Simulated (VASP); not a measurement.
# ZrSeS (P3m1) in VASP: single point with PBEsol

Aim: the single point of ZrSeS with PBEsol.

Program: VASP 6.6.1. These are calculated values, not measurements. Logs are shortened: lines on timing, memory, paths and dates and some standing lists are left out, and cuts for length are marked.

### 1 The cell of the first run

Symmetry: P3m1, No. 156, trigonal system. Conventional cell: a = 3.750 Å, b = 3.750 Å, c = 6.235 Å, α = 90.00°, β = 90.00°, γ = 120.00°. Zr (site symmetry 3m) has 3 S at 2.57 Å and 3 Se at 2.70 Å within 3.4 Å. Se (site symmetry 3m) has 3 Zr at 2.70 Å and 6 S at 3.70 to 3.89 Å and 6 Se at 3.75 Å within 3.9 Å. Within 3.4 Å of S (site symmetry 3m) lie 3 Zr at 2.57 Å.

### 2 Single point, PBEsol

Contents of INCAR:

```
SYSTEM = ZrSeS
ALGO = Normal
EDIFF = 1E-6
ENCUT = 500
GGA = PS
GGA_COMPAT = .FALSE.
ISIF = 2
ISMEAR = 0
LASPH = .TRUE.
LCHARG = .FALSE.
LREAL = .FALSE.
LWAVE = .FALSE.
NBANDS = 19
NELM = 120
PREC = Accurate
SIGMA = 0.01
```

Contents of KPOINTS:

```
k-points
0
G
  6 6 2
  0 0 0
```

Contents of POSCAR:

```
ZrSeS
1.0
    3.7500238300      0.0000000000      0.0000000000
   -1.8750119200      3.2476159000      0.0000000000
    0.0000000000      0.0000000000      6.2348208900
Zr Se S
1 1 1
Direct
    0.6666666667      0.3333333333      0.0125095500
    0.3333333333      0.6666666667      0.7533784300
    0.0000000000      0.0000000000      0.2341120300
```

Potentials or basis: VASP PAW PBE potentials, release 64 (Zr_sv, Se, S).

Launch:

```
> cat potpaw_PBE.64/Zr_sv/POTCAR potpaw_PBE.64/Se/POTCAR potpaw_PBE.64/S/POTCAR > POTCAR
> mpirun -np 1 vasp_std > vasp.out
```

OUTCAR:

```text
SYSTEM = ZrSeS
   EDIFF = 1E-6
   ENCUT = 500
   GGA = PS
   ISIF = 2
   ISMEAR = 0
   LASPH = .TRUE.
   LREAL = .FALSE.
   NELM = 120
   PREC = Accurate

 ion  position               nearest neighbor table
   1  0.667  0.333  0.013-   3 2.57   3 2.57   3 2.57   2 2.70   2 2.70   2 2.70
   2  0.333  0.667  0.753-   1 2.70   1 2.70   1 2.70
   3  0.000  0.000  0.234-   1 2.57   1 2.57   1 2.57

  LATTYP: Found a hexagonal cell.
 ALAT       =     3.7500238300
 C/A-ratio  =     1.6626083387

  Lattice vectors:

 A1 = (   3.7500238300,   0.0000000000,   0.0000000000)
 A2 = (  -1.8750119200,   3.2476159000,   0.0000000000)
 A3 = (   0.0000000000,   0.0000000000,   6.2348208900)

Analysis of symmetry for initial positions (statically):
=====================================================================
 Subroutine PRICEL returns:
 Original cell was already a primitive cell.

 Routine SETGRP: Setting up the symmetry group for a
 hexagonal supercell.

 Subroutine GETGRP returns: Found  6 space group operations
 (whereof  6 operations were pure point group operations)
 out of a pool of 24 trial point group operations.

The static configuration has the point symmetry C_3v.

Analysis of symmetry for dynamics (positions and initial velocities):
=====================================================================
 Subroutine PRICEL returns:
 Original cell was already a primitive cell.

 Routine SETGRP: Setting up the symmetry group for a
 hexagonal supercell.

 Subroutine GETGRP returns: Found  6 space group operations
 (whereof  6 operations were pure point group operations)
 out of a pool of 24 trial point group operations.

The dynamic configuration has the point symmetry C_3v.

 Subroutine INISYM returns: Found  6 space group operations
 (whereof  6 operations are pure point group operations),
 and found     1 'primitive' translations

----------------------------------------------------------------------------------------

                                     Primitive cell

  volume of cell :      75.9316

  direct lattice vectors                    reciprocal lattice vectors
     3.750023830  0.000000000  0.000000000     0.266664972  0.153959094  0.000000000
    -1.875011920  3.247615900  0.000000000     0.000000000  0.307918187  0.000000000
     0.000000000  0.000000000  6.234820890     0.000000000  0.000000000  0.160389531

  length of vectors
     3.750023830  3.750023831  6.234820890     0.307918187  0.307918187  0.160389531

  position of ions in fractional coordinates (direct lattice)
     0.666666667  0.333333333  0.012509550
     0.333333333  0.666666667  0.753378430
     0.000000000  0.000000000  0.234112030

  ion indices of the primitive-cell ions
   primitive index   ion index
                 1           1
                 2           2
                 3           3

----------------------------------------------------------------------------------------

 KPOINTS: k-points

Automatic generation of k-mesh.
 Grid dimensions read from file:
 generate k-points for:    6    6    2

 Generating k-lattice:

  Cartesian coordinates                     Fractional coordinates (reciprocal lattice)
     0.044444162  0.025659849  0.000000000     0.166666667  0.000000000  0.000000000
     0.000000000  0.051319698  0.000000000     0.000000000  0.166666667  0.000000000
     0.000000000  0.000000000  0.080194766     0.000000000  0.000000000  0.500000000

  Length of vectors
     0.051319698  0.051319698  0.080194766

  Shift w.r.t. Gamma in fractional coordinates (k-lattice)
     0.000000000  0.000000000  0.000000000

 Subroutine IBZKPT returns following result:
 ===========================================

 Found     14 irreducible k-points:

 Following reciprocal coordinates:
            Coordinates               Weight
  0.000000  0.000000  0.000000      1.000000
  0.166667  0.000000  0.000000      6.000000
  0.333333  0.000000  0.000000      6.000000
  0.500000  0.000000  0.000000      3.000000
  0.166667  0.166667  0.000000      6.000000
  0.333333  0.166667  0.000000     12.000000
  0.333333  0.333333  0.000000      2.000000
  0.000000  0.000000  0.500000      1.000000
  0.166667  0.000000  0.500000      6.000000
  0.333333  0.000000  0.500000      6.000000
  0.500000  0.000000  0.500000      3.000000
  0.166667  0.166667  0.500000      6.000000
  0.333333  0.166667  0.500000     12.000000
  0.333333  0.333333  0.500000      2.000000
   k-points           NKPTS =     14   k-points in BZ     NKDIM =     14   number of bands    NBANDS=     19
   number of dos      NEDOS =    301   number of ions     NIONS =      3
   total plane-waves  NPLWV =  37632
   dimension x,y,z NGX =    28 NGY =   28 NGZ =   48
   dimension x,y,z NGXF=    56 NGYF=   56 NGZF=   96
   ions per type =               1   1   1
   NGX,Y,Z   is equivalent  to a cutoff of  12.41, 12.41, 12.80 a.u.
   NGXF,Y,Z  is equivalent  to a cutoff of  24.83, 24.83, 25.60 a.u.
 SYSTEM =  ZrSeS
   PREC   = accura    normal or accurate (medium, high low for compatibility)
   ISTART =      0    job   : 0-new  1-cont  2-samecut
   ICHARG =      2    charge: 1-file 2-atom 10-const
   ISPIN  =      1    spin polarized calculation?
   LNONCOLLINEAR =      F non collinear calculations
   LSORBIT =      F    spin-orbit coupling
   LASPH  =      T    aspherical Exc in radial PAW
   ENCUT  =  500.0 eV  36.75 Ry    6.06 a.u.   6.84  6.84 11.37*2*pi/ulx,y,z
   NELM   =    120;   NELMIN=  2; NELMDL= -5     # of ELM steps
   EDIFF  = 0.1E-05   stopping-criterion for ELM
   LREAL  =      F    real-space projection
   EDIFFG = 0.1E-04   stopping-criterion for IOM
   NSW    =      0    number of steps for IOM
   IBRION =     -1    ionic relax: 0-MD 1-quasi-New 2-CG
   NFREE  =      0    steps in history (QN), initial steepest desc. (CG)
   ISIF   =      2    stress and relaxation
   ISYM   =      2    0-nonsym 1-usesym 2-fastsym
   POTIM  = 0.5000    time-step for ionic-motion
   TEBEG  =    0.0;   TEEND  =   0.0 temperature during run
   PSTRESS=    0.0 pullay stress
   NELECT =      24.0000    total number of electrons
   NUPDOWN=      -1.0000    fix difference up-down
   EMIN   =  10.00;   EMAX   =-10.00  energy-range for DOS
   EFERMI =   0.00;   METHOD = LEGACY
   ISMEAR =     0;   SIGMA  =   0.01  broadening in eV -4-tet -1-fermi 0-gaus
   EFERMI_NEDOS =   21; number of points for ismear=-14 and -15
   IALGO  =     38    algorithm
   IMIX   =      4    mixing-type and parameters
     AMIX     =   0.40;   BMIX     =  1.00
     AMIX_MAG =   1.60;   BMIX_MAG =  1.00
  volume/ion in A,a.u.               =      25.31       170.80
  Fermi-wavevector in a.u.,A,eV,Ry     =   1.115161  2.107349 16.919997  1.243585
  Thomas-Fermi vector in A             =   2.251763
   LORBIT       =      0    0 simple, 1 ext, 2 COOP (PROOUT), +10 PAW based schemes
   GGA     = PS    functional components
   LHFCALC =     F    Hartree Fock is set to
   AEXX    =    0.0000 exact exchange contribution
   IVDW    =     0    specifies the selected vdW correction
   LEPSILON=     F    determine dielectric tensor
   LRPA    =     F    only Hartree local field effects (RPA)
 non-spin polarized calculation
 Gauss-broadening in eV      SIGMA  =   0.01
  energy-cutoff  :      500.00
  volume of cell :       75.93
 maximum number of plane-waves:      1943
 NGX is ok and might be reduce to    28
   NGX = 13   NGY = 13   NGZ = 23

 number of electron      24.0000000 magnetization

 Free energy of the ion-electron system (eV)
  ---------------------------------------------------
  ext. energy  EPLUGINS =         0.00000000
  ---------------------------------------------------
  free energy    TOTEN  =       -21.64232032 eV

  energy without entropy =      -21.64232032  energy(sigma->0) =      -21.64232032

 E-fermi :   4.0300     XC(G=0):  -9.4474

 val. band max:        3.9443527502   @ k =   0.0000   0.0000   0.0000
 cond. band min:       4.5538437826   @ k =   0.5000   0.0000   0.5000
 fundamental gap:      0.6094910323
 Fermi energy:         4.0300016190

 k-point     1 :       0.0000    0.0000    0.0000
  band No.  band energies     occupation
      1     -45.2621      2.00000
      2     -23.3458      2.00000
      3     -23.2171      2.00000
      4     -23.2171      2.00000
      5      -8.9662      2.00000
      6      -7.7066      2.00000
[... 11 lines left out ...]
     18       8.7642      0.00000
     19       9.3615      0.00000

 k-point     2 :       0.1667    0.0000    0.0000
  band No.  band energies     occupation
      1     -45.2586      2.00000
      2     -23.3341      2.00000
      3     -23.2710      2.00000
      4     -23.2287      2.00000
      5      -8.7146      2.00000
      6      -7.7411      2.00000
[... 11 lines left out ...]
     18       9.9758      0.00000
     19      10.9339      0.00000

 k-point     3 :       0.3333    0.0000    0.0000
  band No.  band energies     occupation
      1     -45.2514      2.00000
      2     -23.3777      2.00000
      3     -23.3093      2.00000
      4     -23.2518      2.00000
      5      -8.1894      2.00000
      6      -7.7749      2.00000
[... 11 lines left out ...]
     18      10.7448      0.00000
     19      11.4237      0.00000

 k-point     4 :       0.5000    0.0000    0.0000
  band No.  band energies     occupation
      1     -45.2478      2.00000
      2     -23.4294      2.00000
      3     -23.2974      2.00000
      4     -23.2633      2.00000
      5      -8.0177      2.00000
      6      -7.6576      2.00000
[... 187 lines left out ...]
     18      11.6163      0.00000
     19      12.0559      0.00000

 k-point    13 :       0.3333    0.1667    0.5000
  band No.  band energies     occupation
      1     -45.2478      2.00000
      2     -23.4015      2.00000
      3     -23.2991      2.00000
      4     -23.2904      2.00000
      5      -7.9756      2.00000
      6      -7.6997      2.00000
[... 11 lines left out ...]
     18      10.5307      0.00000
     19      11.2090      0.00000

 k-point    14 :       0.3333    0.3333    0.5000
  band No.  band energies     occupation
      1     -45.2460      2.00000
      2     -23.3668      2.00000
      3     -23.3585      2.00000
      4     -23.2922      2.00000
      5      -7.8252      2.00000
      6      -7.7081      2.00000
[... 11 lines left out ...]
     18      11.5698      0.00000
     19      11.6528      0.00000

------------------------ aborting loop because EDIFF is reached ----------------------------------------

  FORCE on cell =-STRESS in cart. coord.  units (eV):
  Direction    XX          YY          ZZ          XY          YZ          ZX
  --------------------------------------------------------------------------------------
  -------------------------------------------------------------------------------------
  Total       -1.2970885     -1.2970885     -0.5929487      0.0000000      0.0000000     -0.0000000
  in kB      -27.3689105    -27.3689105    -12.5113751      0.0000000      0.0000000     -0.0000000
  external PRESSURE =     -22.4163987 kB  Pullay stress =       0.0000000 kB

 VOLUME and BASIS-vectors are now :
 -----------------------------------------------------------------------------
  energy-cutoff  :      500.00
  volume of cell :       75.93
      direct lattice vectors                 reciprocal lattice vectors
     3.750023830  0.000000000  0.000000000     0.266664972  0.153959094  0.000000000
    -1.875011920  3.247615900  0.000000000     0.000000000  0.307918187  0.000000000
     0.000000000  0.000000000  6.234820890     0.000000000  0.000000000  0.160389531

 POSITION                                       TOTAL-FORCE (eV/Angst)
 -----------------------------------------------------------------------------------
      1.87501      1.08254      0.07799        -0.000000      0.000000      0.095940
     -0.00000      2.16508      4.69718         0.000000     -0.000000      0.080739
      0.00000      0.00000      1.45965         0.000000     -0.000000     -0.176679
 -----------------------------------------------------------------------------------
    total drift:                               -0.000000      0.000000      0.000432

  FREE ENERGIE OF THE ION-ELECTRON SYSTEM (eV)
  ---------------------------------------------------
  free  energy   TOTEN  =       -21.6423203188 eV

  energy  without entropy=      -21.6423203188  energy(sigma->0) =      -21.64232032
```

Wall time 17 s (1 thread of Intel Xeon Platinum 8259CL at 2.50GHz (Skylake/Cascade Lake), shared host); peak memory 0.19 GiB.

What came out:

| Item | Value |
| --- | --- |
| Free energy | -21.6423 eV |
| Pressure | -2.2 GPa |
| Largest force | 0.177 eV/Å |
| Band gap on the k mesh | 0.61 eV (least direct gap 1.21 eV) |

Forces in eV/Å, atoms in the order of the input:
```
Zr   0.000  0.000  0.096
Se   0.000  0.000  0.081
S    0.000  0.000 -0.177
```

Stress tensor (GPa, compression positive):
```
-2.74  0.00  0.00
 0.00 -2.74  0.00
 0.00  0.00 -1.25
```

Caveat: the k points lie up to 0.50 Å⁻¹ apart; the PAW data sets were made with another functional, which shifts forces and pressure a little; this functional lacks dispersion, which binds the layers, so the pressure and a relaxed spacing across them are unreliable. A k mesh can miss the band edges.
